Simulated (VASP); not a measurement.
# LiF (Griceite) (Fm-3m) in VASP: single point with BLYP

Aim: the single point of LiF (Griceite) with BLYP.

Everything below comes from runs of VASP 6.6.1. Logs are shortened: lines on timing, memory, paths and dates and some standing lists are left out, and cuts for length are marked.

### Step 1. The crystal as given

It takes space group Fm-3m (No. 225, cubic). Conventional cell: a = 4.028 Å, b = 4.028 Å, c = 4.028 Å, α = 90.00°, β = 90.00°, γ = 90.00°. Li (site symmetry m-3m) is surrounded by 6 F at 2.01 Å. F (site symmetry m-3m) has 6 Li at 2.01 Å as nearest neighbours.

### Step 2. Single point, BLYP

File INCAR:

```
PREC = Accurate
ENCUT = 520
EDIFF = 1E-6
ISMEAR = 0
SIGMA = 0.02
LREAL = F
LASPH = T
NELM = 60
ALGO = Normal
ISIF = 2
LWAVE = F
LCHARG = T
GGA = B5
ALDAX = 1.0
AGGAX = 1.0
AGGAC = 1.0
ALDAC = 0.0
LELF = T
LVHAR = T
NBANDS = 12
```

File KPOINTS:

```
regular mesh
0
Gamma
  8 8 8
```

File POSCAR:

```
LiF
1.0
    0.0000000000      2.0140000000      2.0140000000
    2.0140000000      0.0000000000      2.0140000000
    2.0140000000      2.0140000000      0.0000000000
Li F
1 1
Direct
    0.0000000000      0.0000000000      0.0000000000
    0.5000000000      0.5000000000      0.5000000000
```

Potentials or basis: VASP PAW PBE potentials, release 64 (Li_sv, F).

Command:

```
$ cat potpaw_PBE.64/Li_sv/POTCAR potpaw_PBE.64/F/POTCAR > POTCAR
$ mpirun -np 1 vasp_std > vasp.out
```

OUTCAR:

```text
PREC = Accurate
   ENCUT = 520
   EDIFF = 1E-6
   ISMEAR = 0
   LREAL = F
   LASPH = T
   NELM = 60
   ISIF = 2
   GGA = B5

 ion  position               nearest neighbor table
   1  0.000  0.000  0.000-   2 2.01   2 2.01   2 2.01   2 2.01   2 2.01   2 2.01
   2  0.500  0.500  0.500-   1 2.01   1 2.01   1 2.01   1 2.01   1 2.01   1 2.01

  LATTYP: Found a face centered cubic cell.
 ALAT       =     4.0280000000

  Lattice vectors:

 A1 = (   0.0000000000,   2.0140000000,   2.0140000000)
 A2 = (   2.0140000000,   0.0000000000,   2.0140000000)
 A3 = (   2.0140000000,   2.0140000000,   0.0000000000)

Analysis of symmetry for initial positions (statically):
=====================================================================
 Subroutine PRICEL returns:
 Original cell was already a primitive cell.

 Routine SETGRP: Setting up the symmetry group for a
 face centered cubic supercell.

 Subroutine GETGRP returns: Found 48 space group operations
 (whereof 48 operations were pure point group operations)
 out of a pool of 48 trial point group operations.

The static configuration has the point symmetry O_h .

Analysis of symmetry for dynamics (positions and initial velocities):
=====================================================================
 Subroutine PRICEL returns:
 Original cell was already a primitive cell.

 Routine SETGRP: Setting up the symmetry group for a
 face centered cubic supercell.

 Subroutine GETGRP returns: Found 48 space group operations
 (whereof 48 operations were pure point group operations)
 out of a pool of 48 trial point group operations.

The dynamic configuration has the point symmetry O_h .

 Subroutine INISYM returns: Found 48 space group operations
 (whereof 48 operations are pure point group operations),
 and found     1 'primitive' translations

----------------------------------------------------------------------------------------

                                     Primitive cell

  volume of cell :      16.3384

  direct lattice vectors                    reciprocal lattice vectors
     0.000000000  2.014000000  2.014000000    -0.248262165  0.248262165  0.248262165
     2.014000000  0.000000000  2.014000000     0.248262165 -0.248262165  0.248262165
     2.014000000  2.014000000  0.000000000     0.248262165  0.248262165 -0.248262165

  length of vectors
     2.848226115  2.848226115  2.848226115     0.430002683  0.430002683  0.430002683

  position of ions in fractional coordinates (direct lattice)
     0.000000000  0.000000000  0.000000000
     0.500000000  0.500000000  0.500000000

  ion indices of the primitive-cell ions
[... 83 lines left out ...]
   POTIM  = 0.5000    time-step for ionic-motion
   TEBEG  =    0.0;   TEEND  =   0.0 temperature during run
   PSTRESS=    0.0 pullay stress
   NELECT =      10.0000    total number of electrons
   NUPDOWN=      -1.0000    fix difference up-down
   EMIN   =  10.00;   EMAX   =-10.00  energy-range for DOS
   EFERMI =   0.00;   METHOD = LEGACY
   ISMEAR =     0;   SIGMA  =   0.02  broadening in eV -4-tet -1-fermi 0-gaus
   EFERMI_NEDOS =   21; number of points for ismear=-14 and -15
   IALGO  =     38    algorithm
   IMIX   =      4    mixing-type and parameters
     AMIX     =   0.40;   BMIX     =  1.00
     AMIX_MAG =   1.60;   BMIX_MAG =  1.00
  volume/ion in A,a.u.               =       8.17        55.13
  Fermi-wavevector in a.u.,A,eV,Ry     =   1.389970  2.626662 26.286674  1.932016
  Thomas-Fermi vector in A             =   2.513950
   LORBIT       =      0    0 simple, 1 ext, 2 COOP (PROOUT), +10 PAW based schemes
   GGA     = B5    functional components
   LHFCALC =     F    Hartree Fock is set to
   AEXX    =    0.0000 exact exchange contribution
   IVDW    =     0    specifies the selected vdW correction
   LEPSILON=     F    determine dielectric tensor
   LRPA    =     F    only Hartree local field effects (RPA)
 non-spin polarized calculation
 Gauss-broadening in eV      SIGMA  =   0.02
  energy-cutoff  :      520.00
  volume of cell :       16.34
 maximum number of plane-waves:       459
 NGX is ok and might be reduce to    24
   NGX = 11   NGY = 11   NGZ = 11

 number of electron      10.0000000 magnetization

 number of electron       9.9999992 magnetization

 Free energy of the ion-electron system (eV)
  ---------------------------------------------------
  ext. energy  EPLUGINS =         0.00000000
  ---------------------------------------------------
  free energy    TOTEN  =        -9.53850714 eV

  energy without entropy =       -9.53850714  energy(sigma->0) =       -9.53850714

 E-fermi :  -0.6663     XC(G=0):  -9.7375

 val. band max:       -0.8635548649   @ k =   0.0000   0.0000   0.0000
 cond. band min:       8.4150548851   @ k =   0.0000   0.0000   0.0000
 fundamental gap:      9.2786097501
 Fermi energy:        -0.6662808362

 k-point     1 :       0.0000    0.0000    0.0000
  band No.  band energies     occupation
      1     -42.2212      2.00000
      2     -20.7031      2.00000
      3      -0.8636      2.00000
      4      -0.8636      2.00000
      5      -0.8636      2.00000
      6       8.4151      0.00000
      7      23.0248      0.00000
      8      23.0248      0.00000
      9      23.0249      0.00000
     10      23.5478      0.00000
     11      23.5478      0.00000
     12      23.5478      0.00000
[... 331 lines left out ...]
 k-point    24 :      -0.3750    0.2500    0.1250
  band No.  band energies     occupation
      1     -42.1576      2.00000
      2     -20.1460      2.00000
      3      -3.1656      2.00000
      4      -2.0756      2.00000
      5      -1.3408      2.00000
      6      11.7929      0.00000
      7      15.0215      0.00000
      8      18.0781      0.00000
      9      18.3098      0.00000
     10      26.8432      0.00000
     11      27.9483      0.00000
     12      33.4254      0.00000

 [... further k-points ...]
[... 5 lines left out ...]
  --------------------------------------------------------------------------------------
  -------------------------------------------------------------------------------------
  Total        0.2619926      0.2619926      0.2619926      0.0000000      0.0000000      0.0000000
  in kB       25.6916019     25.6916019     25.6916019      0.0000000      0.0000000      0.0000000
  external PRESSURE =      25.6916019 kB  Pullay stress =       0.0000000 kB

 VOLUME and BASIS-vectors are now :
 -----------------------------------------------------------------------------
  energy-cutoff  :      520.00
  volume of cell :       16.34
      direct lattice vectors                 reciprocal lattice vectors
     0.000000000  2.014000000  2.014000000    -0.248262165  0.248262165  0.248262165
     2.014000000  0.000000000  2.014000000     0.248262165 -0.248262165  0.248262165
     2.014000000  2.014000000  0.000000000     0.248262165  0.248262165 -0.248262165

 POSITION                                       TOTAL-FORCE (eV/Angst)
 -----------------------------------------------------------------------------------
      0.00000      0.00000      0.00000         0.000000      0.000000     -0.000000
      2.01400      2.01400      2.01400        -0.000000     -0.000000      0.000000
 -----------------------------------------------------------------------------------
    total drift:                               -0.000000     -0.000000      0.000000

  FREE ENERGIE OF THE ION-ELECTRON SYSTEM (eV)
  ---------------------------------------------------
  free  energy   TOTEN  =        -9.5385071421 eV

  energy  without entropy=       -9.5385071421  energy(sigma->0) =       -9.53850714
```

OSZICAR:

```text
N       E                     dE             d eps       ncg     rms          rms(c)
DAV:   1     0.314805269773E+02    0.31481E+02   -0.53169E+03   720   0.845E+02
DAV:   2    -0.915089541055E+01   -0.40631E+02   -0.39712E+02   840   0.186E+02
DAV:   3    -0.101657574122E+02   -0.10149E+01   -0.10131E+01   912   0.260E+01
DAV:   4    -0.101741021329E+02   -0.83447E-02   -0.83443E-02   800   0.270E+00
DAV:   5    -0.101741931660E+02   -0.91033E-04   -0.91032E-04   924   0.210E-01    0.493E+00
DAV:   6    -0.954226812550E+01    0.63193E+00   -0.30042E+00   768   0.107E+01    0.139E+00
DAV:   7    -0.953940289575E+01    0.28652E-02   -0.20418E-02   936   0.127E+00    0.859E-01
DAV:   8    -0.953847676038E+01    0.92614E-03   -0.12152E-02   900   0.115E+00    0.109E-01
DAV:   9    -0.953845599857E+01    0.20762E-04   -0.73138E-04   800   0.250E-01    0.424E-02
DAV:  10    -0.953850616636E+01   -0.50168E-04   -0.59028E-05   796   0.653E-02    0.168E-02
DAV:  11    -0.953850714213E+01   -0.97578E-06   -0.38521E-06   860   0.203E-02
   1 F= -.95385071E+01 E0= -.95385071E+01  d E =-.368485E-46
```

Wall time 6.2 s (1 thread of Intel Xeon 6975P-C (Granite Rapids), shared host); peak memory 0.13 GiB.

What came out:

| Quantity | Value |
| --- | --- |
| Free energy | -9.5385 eV |
| Band gap on the k mesh | 9.28 eV, direct |

Levels at points of the mesh, in eV from the valence-band top:
| k point | band 1 | band 2 | band 3 | band 4 | band 5 | band 6 | band 7 | band 8 | band 9 | band 10 |
| --- | --- | --- | --- | --- | --- | --- | --- | --- | --- | --- |
| (0.00, 0.00, 0.00) | -41.36 | -19.84 | 0.00 | 0.00 | 0.00 | 9.28 | 23.89 | 23.89 | 23.89 | 24.41 |
| (0.50, 0.00, 0.00) | -41.30 | -19.40 | -2.49 | -0.23 | -0.23 | 10.93 | 16.89 | 18.87 | 18.87 | 30.55 |
| (0.50, 0.50, 0.00) | -41.29 | -19.13 | -2.97 | -0.99 | -0.99 | 14.94 | 16.75 | 17.49 | 20.22 | 20.22 |

Caveat: the cutoff is under 1.25 times the usual one of these potentials, so pressure, stress and relaxed cells hold a basis-set (Pulay) error; the PAW data sets were made with another functional, which shifts forces and pressure a little. A k mesh can miss the band edges.
